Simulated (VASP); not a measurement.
# How biaxial strain in the (110) plane changes Ge, part 2 of 2

Strain engineering needs slopes: what does biaxial strain in the (110) plane do to the lattice and the band edges of Ge?

VASP 6.6.1, plane waves and PAW; the level of theory is named at each step.

So far. Step 5 (Band edges, r2SCAN with spin-orbit coupling): The run ends at a pressure of -0.40 GPa, with forces up to 0.017 eV/Å.

## Step 6: The whole series

LASPH is off in runs at PBEsol and on in runs at TB-mBJ and r2SCAN.

The other members went through these steps as far as the tables show, with the same cutoff and, step by step, the same mesh; 41 runs are not shown. The session took 4.0 core hours (wall time by ranks) on a shared machine.

| in-plane strain (%) | strain along the normal (%) | in-plane stress, tension positive (GPa) | energy above the unstrained row (meV/atom) |
| --- | --- | --- | --- |
| -2.000 | 1.106 | -3.229 | 9.855 |
| -1.500 | 0.750 | -2.396 | 5.706 |
| -1.000 | 0.429 | -1.573 | 2.675 |
| -0.500 | 0.214 | -0.751 | 0.778 |
| 0 | -0.017 | 0.022 | 0.000 |
| 0.500 | -0.264 | 0.769 | 0.274 |
| 1.000 | -0.499 | 1.532 | 1.633 |
| 1.500 | -0.693 | 2.256 | 4.070 |
| 2.000 | -1.000 | 2.713 | 7.531 |

Slopes at zero strain, from cubics through all rows: strain ratio -0.443, stress over strain 158 GPa.

Band edges at TB-mBJ with spin-orbit coupling, counted from the valence-band top at Γ, spin-orbit pairs averaged, with one row partly withheld:

| in-plane strain (%) | gap (eV) | conduction band at Γ (eV) | Δ or X valley along z (eV) | Δ or X valley along x (eV) | L valley along [111] (eV) | L valley along [-111] (eV) | second valence level below the top (eV) | third valence level below the top (eV) |
| --- | --- | --- | --- | --- | --- | --- | --- | --- |
| -2.000 | 0.406 | 0.741 | 0.622 | 0.834 | 0.771 | 0.406 | 0.128 | 0.454 |
| -1.500 | 0.473 | 0.737 | 0.723 | 0.862 | 0.732 | 0.473 | 0.104 | 0.389 |
| -1.000 | 0.535 | 0.720 | 0.811 | 0.892 | 0.695 | 0.535 | 0.073 | 0.336 |
| -0.500 | 0.575 | ? | 0.877 | 0.914 | 0.654 | 0.575 | 0.041 | 0.302 |
| 0 | 0.615 | 0.632 | 0.938 | 0.937 | 0.615 | 0.616 | 0.001 | 0.275 |
| 0.500 | 0.524 | 0.530 | 0.940 | 0.909 | 0.524 | 0.606 | 0.055 | 0.307 |
| 1.000 | 0.422 | 0.422 | 0.930 | 0.877 | 0.433 | 0.587 | 0.106 | 0.344 |
| 1.500 | 0.309 | 0.309 | 0.916 | 0.848 | 0.346 | 0.564 | 0.155 | 0.384 |
| 2.000 | 0.177 | 0.177 | 0.860 | 0.793 | 0.230 | 0.529 | 0.239 | 0.456 |

Conduction masses, in electron masses:

| in-plane strain (%) | conduction mass at Γ, across it | L [111] mass, longitudinal | L [111] mass, transverse along [1-10] |
| --- | --- | --- | --- |
| -2.000 | 0.054 | 1.783 | 0.096 |
| -1.500 | 0.049 | 1.757 | 0.095 |
| -1.000 | 0.045 | 1.735 | 0.094 |
| -0.500 | 0.040 | 1.751 | 0.093 |
| 0 | 0.036 | 1.742 | 0.092 |
| 0.500 | 0.033 | 1.734 | 0.091 |
| 1.000 | 0.030 | 1.712 | 0.090 |
| 1.500 | 0.026 | 1.705 | 0.089 |
| 2.000 | 0.024 | 1.675 | 0.088 |

Band edges at r2SCAN with spin-orbit coupling, counted from the valence-band top at Γ, spin-orbit pairs averaged:

| in-plane strain (%) | gap (eV) | conduction band at Γ (eV) | Δ or X valley along z (eV) | Δ or X valley along x (eV) | L valley along [111] (eV) | L valley along [-111] (eV) | second valence level below the top (eV) | third valence level below the top (eV) |
| --- | --- | --- | --- | --- | --- | --- | --- | --- |
| -2.000 | 0.128 | 0.388 | 0.354 | 0.592 | 0.513 | 0.128 | 0.130 | 0.461 |
| -1.500 | 0.194 | 0.380 | 0.461 | 0.616 | 0.467 | 0.194 | 0.105 | 0.399 |
| -1.000 | 0.253 | 0.358 | 0.550 | 0.638 | 0.421 | 0.253 | 0.073 | 0.348 |
| -0.500 | 0.292 | 0.311 | 0.618 | 0.658 | 0.375 | 0.292 | 0.041 | 0.315 |
| 0 | 0.262 | 0.262 | 0.679 | 0.678 | 0.330 | 0.331 | 0.001 | 0.288 |
| 0.500 | 0.158 | 0.159 | 0.679 | 0.646 | 0.233 | 0.320 | 0.054 | 0.320 |
| 1.000 | 0.050 | 0.050 | 0.670 | 0.615 | 0.141 | 0.303 | 0.105 | 0.356 |

## Step 7: Working out the slope

The quantity to fit is the conduction level at Γ above the mean of the three top valence levels at TB-mBJ with spin-orbit coupling: 0.935, 0.902, 0.857, 0.723, 0.651, 0.573, 0.489, 0.409 eV in the rows shown.

Fitting a parabola to the 8 known rows (e: strain in %) gives E = − 0.01314 e² − 0.1350 e + 0.7248 in eV; the residuals are 0.0057 eV r.m.s.

For the withheld row, e = -0.5, the fit gives 0.7891 eV.

## Step 8: The withheld row

The calculation gives 0.7918 eV, so the prediction is 0.0027 eV too low, within twice the residual of the fit.

## Step 9: Results

```
ratio of normal to in-plane strain                                                                                                : -0.443
biaxial modulus                                                                                                                   : 158 GPa
gap of the unstrained cell, TB-mBJ with spin-orbit coupling                                                                       : 0.61 eV
gap of the unstrained cell, r2SCAN with spin-orbit coupling                                                                       : 0.26 eV
slope at zero strain of the conduction level at Γ above the mean of the three top valence levels, TB-mBJ with spin-orbit coupling : -135 meV per %
error of the predicted row                                                                                                        : -2.7 meV
```

**Reading.** As a check, the curvature of the energy gives 153 GPa for the same modulus (energy per volume = M × strain²), 3 % from the slope of the stress. The energy also has a linear term worth 0.18 GPa that the stress column lacks, a mark of the finite basis. At TB-mBJ with spin-orbit coupling the lowest conduction valley is in turn L, Γ from the first row to the last, and the gap runs between 0.18 and 0.61 eV. At zero strain Γ and L lie only 17 meV apart here, so their order is sensitive to the level and the lattice constant. At r2SCAN with spin-orbit coupling the lowest conduction valley is in turn L, Γ from the first row to the last, and the gap runs between 0.05 and 0.29 eV. At zero strain this level puts Γ lowest, whereas real Ge has its minimum at L, so crossings are misplaced. At zero strain Γ and L lie only 68 meV apart here, so their order is sensitive to the level and the lattice constant. At r2SCAN with spin-orbit coupling the gap falls under 0.05 eV in some or all rows, where bands may have changed order, so 2 rows at and beyond those points are left out of its table. The gap at PBEsol is under 0.05 eV in some or all rows and is left out; the elastic columns come from such cells and can be uneven. Hole masses are left out throughout, since the top bands are degenerate or cross in many series; of conduction masses, those of the Γ, L and (for Si and Ge under (001) strain) Δ valleys are kept where they change by under an eighth between rows. A measured gap of unstrained Ge is 0.74 eV (arxiv:cond-mat/0503738, indirect gap, 4.2 K); the static gaps here belong to the lattice relaxed at PBEsol. TB-mBJ is a potential fitted for gaps; it has no energy functional, so its total energies and forces mean nothing, and its bands tend to come out too narrow. r2SCAN opens gaps somewhat over GGA but leaves them below measured values as a rule. Δ or X levels are the lowest on their line, refined by a parabola unless they lie at X; the gap is read from all points sampled and can differ from the lowest valley by some meV, or by tens of meV where strain moves the valence top off Γ. Temperature, zero-point motion and excitons are left out.

Measured cost of this study's runs, whether or not they are used above (VASP, Ge, 2 atoms, cutoff 470 eV), on shared hosts:

| run | level | k-mesh | hardware | runs | wall time |
| --- | --- | --- | --- | --- | --- |
| cell relaxation | PBEsol | 9×9×9 | 8 MPI ranks of Intel Xeon 6975P-C (Granite Rapids) | 1 | 6.2 s |
| relaxation of atoms | PBEsol | 9×9×9 | 2 MPI ranks of Intel Xeon 6975P-C (Granite Rapids) | 25 | 5.8 to 60 s each |
| SCF and bands | TB-mBJ, spin-orbit | 7×7×7 | 2 MPI ranks of Intel Xeon 6975P-C (Granite Rapids) | 9 | 3.5 to 5.7 min each |
| SCF and bands | r2SCAN, spin-orbit | 7×7×7 | 2 MPI ranks of Intel Xeon 6975P-C (Granite Rapids) | 9 | 7.1 to 8.8 min each |

[Lines on the potential files, build, host, timing and source positions are cut from VASP's logs without a mark.]

[Logs are printed without paths, hosts, clocks, repeated set-up lines and the standing remarks that a program may print on its own settings, such as how far it seeks lower states.]

[Hosts, paths, dates, database ids (printed as entryN), source tags and the programs' standing remarks are cut or masked in the printed files.]

[In band tables of VASP the shares of atoms and orbitals are scaled to a sum of 1 inside the atoms' spheres.]
